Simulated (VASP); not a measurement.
# B2Pt3 (Cmcm) in VASP: relaxation of shape and atoms at fixed volume with PBE

Aim: the relaxation of shape and atoms at fixed volume of B2Pt3 with PBE.

Program: VASP 6.6.1. These are calculated values, not measurements. Logs are shortened: lines on timing, memory, paths and dates and some standing lists are left out, and cuts for length are marked.

## 1. The cell of the first run

The structure is orthorhombic, space group Cmcm (No. 63). Conventional cell: a = 3.216 Å, b = 7.225 Å, c = 10.648 Å, α = 90.00°, β = 90.00°, γ = 90.00°. Within 2.9 Å of B (site symmetry m) lie 6 Pt at 2.17 to 2.21 Å and 1 B at 2.76 Å. Pt (site symmetry m) has 4 B at 2.17 to 2.21 Å and 6 Pt at 2.72 to 2.85 Å within 2.9 Å. Within 2.9 Å of Pt (site symmetry m2m) lie 4 B at 2.20 Å and 6 Pt at 2.72 to 2.85 Å.

## 2. Relaxation of shape and atoms at fixed volume, PBE (12.37 Å³/atom)

File INCAR:

```
  PREC = Accurate
  ENCUT = 500
  EDIFF = 1E-7
  ISMEAR = 0
  SIGMA = 0.1
  LREAL = False
  LASPH = True
  NELM = 120
  ALGO = Normal
  ISIF = 4
  LWAVE = False
  LCHARG = False
  GGA = PE
  IBRION = 2
  NSW = 50
  EDIFFG = -0.01
  GGA_COMPAT = False
  NELMIN = 4
```

File KPOINTS:

```
Automatic mesh
0
Gamma
  10 10 4
```

File POSCAR:

```
B2Pt3
1.0
    1.6077675651     -3.6123731951      0.0000000000
    1.6077675651      3.6123731951      0.0000000000
    0.0000000000      0.0000000000     10.6476423233
B Pt
4 6
Direct
    0.6534686658      0.3465313342      0.1204365938
    0.3465313342      0.6534686658      0.6204365938
    0.6534686658      0.3465313342      0.3795634062
    0.3465313342      0.6534686658      0.8795634062
    0.3561298686      0.6438701314      0.0835978235
    0.6438701314      0.3561298686      0.9164021765
    0.3561298686      0.6438701314      0.4164021765
    0.6438701314      0.3561298686      0.5835978235
    0.0705966929      0.9294033071      0.2500000000
    0.9294033071      0.0705966929      0.7500000000
```

Potentials or basis: VASP PAW PBE potentials, release 64 (B, Pt).

The run is started by

```sh
> cat potpaw_PBE.64/B/POTCAR potpaw_PBE.64/Pt/POTCAR > POTCAR
> mpirun -np 1 vasp_std > vasp.out
```

OUTCAR:

```text
PREC = Accurate
   ENCUT = 500
   EDIFF = 1E-7
   ISMEAR = 0
   LREAL = False
   LASPH = True
   NELM = 120
   ISIF = 4
   GGA = PE
   IBRION = 2
   NSW = 50
   EDIFFG = -0.01
   NELMIN = 4

 ion  position               nearest neighbor table
   1  0.653  0.347  0.120-   6 2.17   5 2.18   9 2.20   9 2.20   5 2.21   5 2.21
   2  0.347  0.653  0.620-   7 2.17   8 2.18  10 2.20  10 2.20   8 2.21   8 2.21
   3  0.653  0.347  0.380-   8 2.17   7 2.18   9 2.20   9 2.20   7 2.21   7 2.21
   4  0.347  0.653  0.880-   5 2.17   6 2.18  10 2.20  10 2.20   6 2.21   6 2.21
   5  0.356  0.644  0.084-   4 2.17   1 2.18   1 2.21   1 2.21   9 2.72   6 2.74   6 2.85   6 2.85
                             9 2.85   9 2.85
   6  0.644  0.356  0.916-   1 2.17   4 2.18   4 2.21   4 2.21  10 2.72   5 2.74   5 2.85   5 2.85
                            10 2.85  10 2.85
   7  0.356  0.644  0.416-   2 2.17   3 2.18   3 2.21   3 2.21   9 2.72   8 2.74   8 2.85   8 2.85
                             9 2.85   9 2.85
   8  0.644  0.356  0.584-   3 2.17   2 2.18   2 2.21   2 2.21  10 2.72   7 2.74   7 2.85   7 2.85
                            10 2.85  10 2.85
   9  0.071  0.929  0.250-   1 2.20   3 2.20   1 2.20   3 2.20   5 2.72   7 2.72   5 2.85   7 2.85
                             5 2.85   7 2.85
  10  0.929  0.071  0.750-   2 2.20   4 2.20   2 2.20   4 2.20   6 2.72   8 2.72   6 2.85   8 2.85
                             6 2.85   8 2.85

  LATTYP: Found a base centered orthorhombic cell.
 ALAT       =     3.2155351302
 B/A-ratio  =     2.2468255198
 C/A-ratio  =     3.3113127029

  Lattice vectors:

 A1 = (   1.6077675651,  -3.6123731951,   0.0000000000)
 A2 = (   1.6077675651,   3.6123731951,   0.0000000000)
 A3 = (   0.0000000000,   0.0000000000,  10.6476423233)

Analysis of symmetry for initial positions (statically):
=====================================================================
 Subroutine PRICEL returns:
 Original cell was already a primitive cell.

 Routine SETGRP: Setting up the symmetry group for a
 base centered orthorhombic supercell.

 Subroutine GETGRP returns: Found  8 space group operations
 (whereof  4 operations were pure point group operations)
 out of a pool of  8 trial point group operations.

The static configuration has the point symmetry C_2h.
 The point group associated with its full space group is D_2h.

Analysis of symmetry for dynamics (positions and initial velocities):
=====================================================================
 Subroutine PRICEL returns:
 Original cell was already a primitive cell.

 Routine SETGRP: Setting up the symmetry group for a
 base centered orthorhombic supercell.

 Subroutine GETGRP returns: Found  8 space group operations
 (whereof  4 operations were pure point group operations)
 out of a pool of  8 trial point group operations.

The dynamic configuration has the point symmetry C_2h.
 The point group associated with its full space group is D_2h.

 Subroutine INISYM returns: Found  8 space group operations
 (whereof  4 operations are pure point group operations),
 and found     1 'primitive' translations

----------------------------------------------------------------------------------------

                                     Primitive cell

  volume of cell :     123.6800

  direct lattice vectors                    reciprocal lattice vectors
     1.607767565 -3.612373195  0.000000000     0.310990227 -0.138413163  0.000000000
     1.607767565  3.612373195  0.000000000     0.310990227  0.138413163  0.000000000
     0.000000000  0.000000000 10.647642323     0.000000000  0.000000000  0.093917505

  length of vectors
     3.954005140  3.954005140 10.647642323     0.340401417  0.340401417  0.093917505

  position of ions in fractional coordinates (direct lattice)
     0.653468666  0.346531334  0.120436594
     0.346531334  0.653468666  0.620436594
     0.653468666  0.346531334  0.379563406
     0.346531334  0.653468666  0.879563406
     0.356129869  0.643870131  0.083597823
     0.643870131  0.356129869  0.916402177
     0.356129869  0.643870131  0.416402177
     0.643870131  0.356129869  0.583597824
     0.070596693  0.929403307  0.250000000
     0.929403307  0.070596693  0.750000000

  ion indices of the primitive-cell ions
   primitive index   ion index
                 1           1
                 2           2
                 3           3
                 4           4
                 5           5
                 6           6
                 7           7
                 8           8
                 9           9
                10          10

----------------------------------------------------------------------------------------

 KPOINTS: Automatic mesh

Automatic generation of k-mesh.
 Grid dimensions read from file:
 generate k-points for:   10   10    4

 Generating k-lattice:

  Cartesian coordinates                     Fractional coordinates (reciprocal lattice)
     0.031099023 -0.013841316  0.000000000     0.100000000  0.000000000  0.000000000
     0.031099023  0.013841316  0.000000000     0.000000000  0.100000000  0.000000000
     0.000000000  0.000000000  0.023479376     0.000000000  0.000000000  0.250000000

  Length of vectors
     0.034040142  0.034040142  0.023479376

  Shift w.r.t. Gamma in fractional coordinates (k-lattice)
     0.000000000  0.000000000  0.000000000

 Subroutine IBZKPT returns following result:
 ===========================================

 Found     93 irreducible k-points:

 Following reciprocal coordinates:
            Coordinates               Weight
  0.000000  0.000000  0.000000      1.000000
  0.100000 -0.000000  0.000000      4.000000
  0.200000 -0.000000  0.000000      4.000000
  0.300000 -0.000000  0.000000      4.000000
  0.400000 -0.000000  0.000000      4.000000
  0.500000  0.000000  0.000000      2.000000
[... 16 lines left out ...]
  0.300000  0.300000  0.000000      2.000000
  0.400000  0.300000  0.000000      4.000000
 [... further k-points ...]
   k-points           NKPTS =     93   k-points in BZ     NKDIM =     93   number of bands    NBANDS=     43
   number of dos      NEDOS =    301   number of ions     NIONS =     10
   total plane-waves  NPLWV =  72000
   dimension x,y,z NGX =    30 NGY =   30 NGZ =   80
   dimension x,y,z NGXF=    60 NGYF=   60 NGZF=  160
   ions per type =               4   6
   NGX,Y,Z   is equivalent  to a cutoff of  12.61, 12.61, 12.49 a.u.
   NGXF,Y,Z  is equivalent  to a cutoff of  25.23, 25.23, 24.98 a.u.
 SYSTEM =  unknown system
   PREC   = accura    normal or accurate (medium, high low for compatibility)
   ISTART =      0    job   : 0-new  1-cont  2-samecut
   ICHARG =      2    charge: 1-file 2-atom 10-const
   ISPIN  =      1    spin polarized calculation?
   LNONCOLLINEAR =      F non collinear calculations
   LSORBIT =      F    spin-orbit coupling
   LASPH  =      T    aspherical Exc in radial PAW
   ENCUT  =  500.0 eV  36.75 Ry    6.06 a.u.   7.21  7.21 19.41*2*pi/ulx,y,z
   NELM   =    120;   NELMIN=  4; NELMDL= -5     # of ELM steps
   EDIFF  = 0.1E-06   stopping-criterion for ELM
   LREAL  =      F    real-space projection
   EDIFFG = -.1E-01   stopping-criterion for IOM
   NSW    =     50    number of steps for IOM
   IBRION =      2    ionic relax: 0-MD 1-quasi-New 2-CG
   NFREE  =      1    steps in history (QN), initial steepest desc. (CG)
   ISIF   =      4    stress and relaxation
   ISYM   =      2    0-nonsym 1-usesym 2-fastsym
   POTIM  = 0.5000    time-step for ionic-motion
   TEBEG  =    0.0;   TEEND  =   0.0 temperature during run
   PSTRESS=    0.0 pullay stress
   NELECT =      72.0000    total number of electrons
   NUPDOWN=      -1.0000    fix difference up-down
   EMIN   =  10.00;   EMAX   =-10.00  energy-range for DOS
   EFERMI =   0.00;   METHOD = LEGACY
   ISMEAR =     0;   SIGMA  =   0.10  broadening in eV -4-tet -1-fermi 0-gaus
   EFERMI_NEDOS =   21; number of points for ismear=-14 and -15
   IALGO  =     38    algorithm
   IMIX   =      4    mixing-type and parameters
     AMIX     =   0.40;   BMIX     =  1.00
     AMIX_MAG =   1.60;   BMIX_MAG =  1.00
  volume/ion in A,a.u.               =      12.37        83.46
  Fermi-wavevector in a.u.,A,eV,Ry     =   1.366950  2.583160 25.423189  1.868552
  Thomas-Fermi vector in A             =   2.493045
   LORBIT       =      0    0 simple, 1 ext, 2 COOP (PROOUT), +10 PAW based schemes
   GGA     = PE    functional components
   LHFCALC =     F    Hartree Fock is set to
   AEXX    =    0.0000 exact exchange contribution
   IVDW    =     0    specifies the selected vdW correction
   LEPSILON=     F    determine dielectric tensor
   LRPA    =     F    only Hartree local field effects (RPA)
 conjugate gradient relaxation of ions
 non-spin polarized calculation
 Gauss-broadening in eV      SIGMA  =   0.10
  energy-cutoff  :      500.00
  volume of cell :      123.68
 maximum number of plane-waves:      3162
 NGX is ok and might be reduce to    30
   NGX = 15   NGY = 15   NGZ = 39

--------------------------------------- Ionic step        1  -------------------------------------------

 number of electron      72.0000001 magnetization

 Free energy of the ion-electron system (eV)
  ---------------------------------------------------
  ext. energy  EPLUGINS =         0.00000000
  ---------------------------------------------------
  free energy    TOTEN  =       -65.32735952 eV

  energy without entropy =      -65.31585286  energy(sigma->0) =      -65.32160619

------------------------ aborting loop because EDIFF is reached ----------------------------------------

  FORCE on cell =-STRESS in cart. coord.  units (eV):
  Direction    XX          YY          ZZ          XY          YZ          ZX
  --------------------------------------------------------------------------------------
  -------------------------------------------------------------------------------------
  Total        5.7802177      6.3378862      6.1333229      0.0000000      0.0000000      0.0000000
  in kB       74.8782104     82.1023700     79.4524128      0.0000000      0.0000000      0.0000000
  external PRESSURE =      78.8109977 kB  Pullay stress =       0.0000000 kB
[... 293 lines left out ...]
  energy  without entropy=      -65.3221461501  energy(sigma->0) =      -65.32763164

--------------------------------------- Ionic step        8  -------------------------------------------

 number of electron      71.9999999 magnetization

 Free energy of the ion-electron system (eV)
  ---------------------------------------------------
  ext. energy  EPLUGINS =         0.00000000
  ---------------------------------------------------
  free energy    TOTEN  =       -65.33319502 eV

  energy without entropy =      -65.32227948  energy(sigma->0) =      -65.32773725

 E-fermi :  10.4576     XC(G=0): -12.8137

 val. band max:       10.4419513934   @ k =   0.5000   0.3000   0.0000
 cond. band min:      10.4648143123   @ k =   0.2000  -0.0000   0.0000
 fundamental gap:      0.0228629189
 Fermi energy:        10.4576445913

 k-point     1 :       0.0000    0.0000    0.0000
  band No.  band energies     occupation
      1      -2.3059      2.00000
      2      -1.1099      2.00000
      3      -0.9216      2.00000
      4       0.6655      2.00000
      5       2.2775      2.00000
      6       2.8228      2.00000
[... 1093 lines left out ...]
     42      12.0988      0.00000
     43      12.5223      0.00000

 [... further k-points ...]

------------------------ aborting loop because EDIFF is reached ----------------------------------------

  FORCE on cell =-STRESS in cart. coord.  units (eV):
  Direction    XX          YY          ZZ          XY          YZ          ZX
  --------------------------------------------------------------------------------------
  -------------------------------------------------------------------------------------
  Total        5.7071622      5.7157034      5.7374620      0.0000000      0.0000000      0.0000000
  in kB       73.9318332     74.0424772     74.3243428      0.0000000      0.0000000      0.0000000
  external PRESSURE =      74.0995511 kB  Pullay stress =       0.0000000 kB
[... 25 lines left out ...]
  FREE ENERGIE OF THE ION-ELECTRON SYSTEM (eV)
  ---------------------------------------------------
  free  energy   TOTEN  =       -65.3331950214 eV

  energy  without entropy=      -65.3222794795  energy(sigma->0) =      -65.32773725

 reached required accuracy - stopping structural energy minimisation
```

It took 72 min on 1 thread of Intel Xeon 8259CL, shared host; peak memory 0.51 GiB.

Results:

```
Free energy                  : -65.3332 eV
Energy gained by relaxing    : 0.6 meV/atom
Ionic steps                  : 8
Pressure after relaxing      : 7.4 GPa
Largest force after relaxing : 0.009 eV/Å
Band gap on the k mesh       : zero (bands 36 and 37 overlap by 1.65 eV)
```

Forces in eV/Å, atoms in the order of the input:
```
B    0.000  0.005  0.000
B    0.000 -0.005  0.000
B    0.000  0.005  0.000
B    0.000 -0.005  0.000
Pt   0.000  0.004 -0.007
Pt   0.000 -0.004  0.007
Pt   0.000  0.004  0.007
Pt   0.000 -0.004 -0.007
Pt   0.000  0.009  0.000
Pt   0.000 -0.009  0.000
```

The path:
```tsv
step	energy change (eV)	largest force (eV/Å)	pressure (GPa)	volume (Å³)
1	0.0000	0.2126	7.88	123.68
2	-0.0045	0.0501	7.52	123.68
3	-0.0045	0.0548	7.51	123.68
4	-0.0052	0.0165	7.47	123.68
5	-0.0053	0.0227	7.45	123.68
6	-0.0057	0.0168	7.43	123.68
7	-0.0058	0.0186	7.41	123.68
8	-0.0058	0.0087	7.41	123.68
```

Final structure:
```yaml
crystal:
  lattice:
    - [1.61069, -3.61488, 0.00000]
    - [1.61069, 3.61488, 0.00000]
    - [0.00000, 0.00000, 10.62097]
  atoms:
    - { symbol: B, position: [0.65428, 0.34572, 0.12123] }
    - { symbol: B, position: [0.34572, 0.65428, 0.62123] }
    - { symbol: B, position: [0.65428, 0.34572, 0.37877] }
    - { symbol: B, position: [0.34572, 0.65428, 0.87877] }
    - { symbol: Pt, position: [0.35602, 0.64398, 0.08407] }
    - { symbol: Pt, position: [0.64398, 0.35602, 0.91594] }
    - { symbol: Pt, position: [0.35602, 0.64398, 0.41593] }
    - { symbol: Pt, position: [0.64398, 0.35602, 0.58406] }
    - { symbol: Pt, position: [0.06828, 0.93172, 0.25000] }
    - { symbol: Pt, position: [0.93172, 0.06828, 0.75000] }
```

Levels at points of the mesh, in eV from the Fermi level:
| k point | band 32 | band 33 | band 34 | band 35 | band 36 | band 37 | band 38 | band 39 | band 40 | band 41 |
| --- | --- | --- | --- | --- | --- | --- | --- | --- | --- | --- |
| (0.00, 0.00, 0.00) | -1.98 | -1.79 | -1.65 | -0.74 | -0.58 | 0.05 | 2.09 | 2.78 | 3.44 | 3.84 |
| (0.50, 0.00, 0.00) | -2.19 | -1.89 | -1.60 | -1.08 | -1.04 | -0.93 | 0.47 | 0.85 | 1.71 | 1.82 |
| (0.50, 0.50, 0.00) | -2.83 | -2.83 | -2.53 | -2.05 | -1.80 | 0.26 | 0.35 | 0.78 | 1.08 | 1.68 |
| (0.00, 0.00, 0.50) | -1.93 | -1.61 | -1.61 | -1.35 | -1.35 | 1.13 | 1.13 | 3.25 | 3.25 | 4.59 |
| (0.50, 0.00, 0.50) | -2.37 | -1.95 | -1.95 | -1.38 | -1.38 | 0.50 | 0.50 | 0.63 | 0.63 | 2.48 |
| (0.50, 0.50, 0.50) | -2.92 | -2.76 | -2.76 | -2.17 | -2.17 | 0.32 | 0.32 | 1.48 | 1.48 | 2.46 |

Caveat: spin-orbit coupling is left out, which moves the levels of the heavy elements.
